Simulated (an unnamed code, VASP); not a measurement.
# IrO2: VASP beside the unnamed code, part 2 of 2

Wanted: the spread between two codes on one cell, functional and k mesh. The structure shown is the end of the unnamed-code relaxation below.

VASP 6.6.1 and the unnamed code.

So far: The starting structure; the unnamed code: relaxation, PBEsol.

## Step 3: VASP: single point, PBEsol

Level of this step: VASP Kohn-Sham DFT of a periodic cell, PBEsol, VASP PAW PBE potentials, recommended, no spin polarisation; plane waves and PAW (Ir, O) (VASP).

The same cell, functional, mesh and smearing now go to VASP, with its own data sets.

Lines of VASP's logs that name or quote its potential files are left out.

The input, INCAR:

```
SYSTEM = IrO2
ALGO = Normal
EDIFF = 1E-6
ENCUT = 520
GGA = PS
ISIF = 2
ISMEAR = -1
LASPH = .True.
LCHARG = .False.
LREAL = .False.
LWAVE = .False.
NBANDS = 30
NELM = 80
PREC = Accurate
SIGMA = 0.05
```

The input, POSCAR:

```
IrO2
1.0
    4.5612258000      0.0000000000      0.0000000000
    0.0000000000      4.5612258000      0.0000000000
    0.0000000000      0.0000000000      3.1121005403
Ir O
2 4
Direct
    0.0000000000      0.0000000000      0.0000000000
    0.5000000000      0.5000000000      0.5000000000
    0.3065555944      0.3065555944      0.0000000000
    0.1934444056      0.8065555944      0.5000000000
    0.6934444056      0.6934444056      0.0000000000
    0.8065555944      0.1934444056      0.5000000000
```

The input, KPOINTS:

```
k-points
0
Gamma
  10 10 14
  0 0 0
```

The projector-augmented-wave data sets are Ir and O (PBE family, release 64).

Launch:

```console
mpirun -np 1 vasp_std > vasp.out
```

Numbers of over 12 decimals in the logs are rounded to 6 here.

Log:

```text
[banner, memory and clock lines left out]
POSCAR found type information on POSCAR IrO
 POSCAR found :  2 types and       6 ions
|                                                                             |
|                                                                             |
|     You enforced a specific xc type in the INCAR file but a different       |
|     [... a line on the potential file left out ...]
|     I HOPE YOU KNOW WHAT YOU ARE DOING!                                     |
|                                                                             |

 LDA part: xc-table for (Slater+PW92), standard interpolation
 POSCAR, INCAR and KPOINTS ok, starting setup
 FFT: planning ... GRIDC
 FFT: planning ... GRID_SOFT
 FFT: planning ... GRID
 WAVECAR not read
 entering main loop
N       E                     dE             d eps       ncg     rms          rms(c)
DAV:   1     0.432260634790E+03    0.43226E+03   -0.20933E+04 10104   0.139E+03
DAV:   2    -0.109342354516E+02   -0.44319E+03   -0.41955E+03 10268   0.397E+02
DAV:   3    -0.515978665423E+02   -0.40664E+02   -0.39044E+02 12300   0.132E+02
DAV:   4    -0.528069235875E+02   -0.12091E+01   -0.12029E+01 11972   0.245E+01
DAV:   5    -0.528342983022E+02   -0.27375E-01   -0.27356E-01 12408   0.340E+00    0.478E+01
DAV:   6    -0.462636028412E+02    0.65707E+01   -0.25840E+01 15538   0.509E+01    0.211E+01
DAV:   7    -0.456513134979E+02    0.61229E+00   -0.37619E+00 15554   0.247E+01    0.147E+01
DAV:   8    -0.455215945836E+02    0.12972E+00   -0.53151E-01 15206   0.795E+00    0.718E-01
DAV:   9    -0.455164626560E+02    0.51319E-02   -0.31551E-02 11106   0.120E+00    0.433E-01
DAV:  10    -0.455142077065E+02    0.22549E-02   -0.10421E-02 12278   0.968E-01    0.346E-01
DAV:  11    -0.455140785196E+02    0.12919E-03   -0.65988E-04 14946   0.231E-01    0.804E-02
DAV:  12    -0.455140789734E+02   -0.45379E-06   -0.48095E-05 11294   0.501E-02    0.906E-03
DAV:  13    -0.455140788139E+02    0.15944E-06   -0.32594E-06 11356   0.190E-02
   1 F= -.45514079E+02 E0= -.45501741E+02  d E =-.246765E-01
```

OUTCAR, selected parts (step 3):

```text
 ion  position               nearest neighbor table
   1  0.000  0.000  0.000-   3 1.98   5 1.98   4 1.99   6 1.99   4 1.99   6 1.99
   2  0.500  0.500  0.500-   4 1.98   6 1.98   5 1.99   3 1.99   3 1.99   5 1.99
   3  0.307  0.307  0.000-   1 1.98   2 1.99   2 1.99
   4  0.193  0.807  0.500-   2 1.98   1 1.99   1 1.99
   5  0.693  0.693  0.000-   1 1.98   2 1.99   2 1.99
   6  0.807  0.193  0.500-   2 1.98   1 1.99   1 1.99

----------------------------------------------------------------------------------------

  volume of cell :      64.7466

  direct lattice vectors                    reciprocal lattice vectors
     4.561225800  0.000000000  0.000000000     0.219239311  0.000000000  0.000000000
     0.000000000  4.561225800  0.000000000     0.000000000  0.219239311  0.000000000
     0.000000000  0.000000000  3.112100540     0.000000000  0.000000000  0.321326380

 Following reciprocal coordinates:
            Coordinates               Weight
  0.000000  0.000000  0.000000      1.000000
  0.100000  0.000000  0.000000      4.000000
  0.200000  0.000000  0.000000      4.000000
  0.300000  0.000000  0.000000      4.000000
  0.400000  0.000000  0.000000      4.000000
  0.500000  0.000000  0.000000      2.000000
  0.100000  0.100000  0.000000      4.000000
  0.200000  0.100000  0.000000      8.000000
  0.300000  0.100000  0.000000      8.000000
  0.400000  0.100000  0.000000      8.000000
  0.500000  0.100000  0.000000      4.000000
  0.200000  0.200000  0.000000      4.000000
  0.300000  0.200000  0.000000      8.000000
  0.400000  0.200000  0.000000      8.000000
[...]
4     -13.1639      2.00000
      5      -3.4727      2.00000
      6      -3.4727      2.00000
      7      -2.0160      2.00000
      8      -2.0160      2.00000
      9      -0.0944      2.00000
     10      -0.0944      2.00000
     11       0.7752      2.00000
     12       0.7752      2.00000
     13       1.3470      2.00000
     14       1.3470      2.00000
     15       2.1206      2.00000
     16       2.1206      2.00000
     17       3.7825      2.00000
     18       3.7825      2.00000
     19       4.0056      2.00000
     20       4.0056      2.00000
     21       6.0248      0.24974
     22       6.0248      0.24974
     23       8.6014      0.00000
     24       8.6014      0.00000
     25       9.8043      0.00000
     26       9.8043      0.00000
     27      13.7387      0.00000
     28      13.7387      0.00000
     29      15.4113      0.00000
     30      15.4113      0.00000

 k-point    19 :       0.4000    0.4000    0.0000
  band No.  band energies     occupation
      1     -14.5369      2.00000
      2     -14.3953      2.00000
      3     -13.1756      2.00000
      4     -13.0806      2.00000
      5      -3.7922      2.00000
      6      -3.4732      2.00000
      7      -2.0690      2.00000
      8      -2.0223      2.00000
      9      -0.1285      2.00000
     10       0.3979      2.00000
     11       0.6272      2.00000
     12       1.2985      2.00000
     13       1.3398      2.00000
     14       1.6984      2.00000
     15       1.7259      2.00000
     16       2.4326      2.00000
     17       3.3084      2.00000
     18       3.5853      2.00000
     19       3.7775      2.00000
     20       4.0091      2.00000
     21       5.9812      0.50862
     22       6.2209      0.00563
     23       8.1513      0.00000
     24       8.7070      0.00000
     25       9.8030      0.00000
     26       9.9893      0.00000
     27      13.7056      0.00000
     28      14.5148      0.00000
     29      14.7836      0.00000
     30      15.5267      0.00000

 k-point    20 :       0.5000    0.4000    0.0000
  band No.  band energies     occupation
      1     -14.4746      2.00000
      2     -14.4746      2.00000
      3     -13.1127      2.00000
      4     -13.1127      2.00000
      5      -3.7099      2.00000
      6      -3.7099      2.00000
      7      -2.0601      2.00000
      8      -2.0601      2.00000
      9       0.2593      2.00000
     10       0.2593      2.00000
     11       0.9274      2.00000
     12       0.9274      2.00000
     13       1.5856      2.00000
     14       1.5856      2.00000
     15       2.1069      2.00000
     16       2.1069      2.00000
     17       3.4838      2.00000
     18       3.4838      2.00000
     19       3.7144      2.00000
     20       3.7144      2.00000
     21       6.1338      0.03174
     22       6.1338      0.03174
     23       8.3527      0.00000
     24       8.3527      0.00000
     25       9.9381      0.00000
     26       9.9381      0.00000
     27      14.1873      0.00000
     28      14.1873      0.00000
     29      15.1376      0.00000
     30      15.1376      0.00000

 k-point    21 :       0.5000    0.5000    0.0000
  band No.  band energies     occupation
      1     -14.4845      2.00000
      2     -14.4845      2.00000
      3     -13.0934      2.00000
      4     -13.0934      2.00000
      5      -3.7926      2.00000
      6      -3.7926      2.00000
      7      -2.0763      2.00000
      8      -2.0763      2.00000
      9       0.5964      2.00000
     10       0.5964      2.00000
     11       0.6878      2.00000
     12       0.6878      2.00000
     13       1.6918      2.00000
     14       1.6918      2.00000
     15       2.2675      2.00000
     16       2.2675      2.00000
     17       3.2950      2.00000
     18       3.2950      2.00000
     19       3.5889      2.00000
     20       3.5889      2.00000
     21       6.1708      0.01526
     22       6.1708      0.01526
     23       8.2630      0.00000
     24       8.2630      0.00000
     25       9.9879      0.00000
     26       9.9879      0.00000
     27      14.4602      0.00000
     28      14.4602      0.00000
     29      14.9249      0.00000
     30      14.9249      0.00000

 [... further k-points ...]

------------------------ aborting loop because EDIFF is reached ----------------------------------------

  FORCE on cell =-STRESS in cart. coord.  units (eV):
  Direction    XX          YY          ZZ          XY          YZ          ZX
  --------------------------------------------------------------------------------------
  augment   104.95235   104.95235   104.01551     0.00000     0.00000    -0.00000
  -------------------------------------------------------------------------------------
  Total       -2.5574519     -2.5574519      1.3390609     -0.0000000      0.0000000      0.0000000
  in kB      -63.2850744    -63.2850744     33.1355463     -0.0000000      0.0000000      0.0000000
  external PRESSURE =     -31.1448675 kB  Pullay stress =       0.0000000 kB

 VOLUME and BASIS-vectors are now :
 -----------------------------------------------------------------------------
  energy-cutoff  :      520.00
  volume of cell :       64.75
      direct lattice vectors                 reciprocal lattice vectors
     4.561225800  0.000000000  0.000000000     0.219239311  0.000000000  0.000000000
     0.000000000  4.561225800  0.000000000     0.000000000  0.219239311  0.000000000
     0.000000000  0.000000000  3.112100540     0.000000000  0.000000000  0.321326380

 POSITION                                       TOTAL-FORCE (eV/Angst)
 -----------------------------------------------------------------------------------
      0.00000      0.00000      0.00000        -0.000000     -0.000000     -0.000000
      2.28061      2.28061      1.55605        -0.000000     -0.000000     -0.000000
      1.39827      1.39827      0.00000        -0.018500     -0.018500      0.000000
      0.88234      3.67888      1.55605         0.018500     -0.018500     -0.000000
      3.16296      3.16296      0.00000         0.018500      0.018500     -0.000000
      3.67888      0.88234      1.55605        -0.018500      0.018500     -0.000000
 -----------------------------------------------------------------------------------
    total drift:                                0.000000      0.000000     -0.000000

  FREE ENERGIE OF THE ION-ELECTRON SYSTEM (eV)
  ---------------------------------------------------
  free  energy   TOTEN  =       -45.5140788139 eV

  energy  without entropy=      -45.4894023514  energy(sigma->0) =      -45.50174058

[... 3 further parts left out ...]
```

The run ends at a pressure of -3.11 GPa, with forces up to 0.026 eV/Å.

## Step 4: Comparison

Known differences besides the potentials themselves: the data sets hold 58 valence electrons in the unnamed code (on its PAW soft_1 files) and 42 in VASP; the cutoff is 600 eV in the unnamed code and 520 eV in VASP; the unnamed code makes its cores anew for this functional, VASP keeps those of its PBE data sets; the unnamed code's pressure holds a Pulay correction, VASP's none. Total energies have different zeros and are not compared.

Compared:

| quantity | unnamed code | VASP | difference |
| --- | --- | --- | --- |
| pressure (GPa) | -5.74 | -3.11 | -2.63 |

The largest component of a force difference here is 19 meV/Å.

## Step 5: What came out

```
r.m.s. force difference (single point, PBEsol) : 12 meV/Å
difference in pressure (single point, PBEsol)  : -2.6 GPa
```

In words: The difference in pressure is -2.6 GPa (single point, PBEsol), beyond the 1 GPa picked in this series as the mark of a large difference. The data sets hold unlike numbers of valence electrons (58 in the unnamed code and 42 in VASP), so part of the differences may come from the potentials. By the marks of this series, far apart in the single point, PBEsol pair: the r.m.s. force difference, 12 meV/Å and the difference in pressure, -2.6 GPa. What causes the difference of the single point, PBEsol pair stays open here. Such differences can come from data sets, numerical settings and the points named under the comparisons, not from the functional's error against experiment.

[Lines on the potential files, build, host, timing and source positions are cut from VASP's logs without a mark.]

[Logs are printed without paths, hosts, clocks, repeated set-up lines and the standing remarks that a program may print on its own settings, such as how far it seeks lower states.]

[Hosts, paths, dates, database ids (printed as entryN), source tags and the programs' standing remarks are cut or masked in the printed files.]

[VASP runs that did not converge can be left out without a line of their own.]
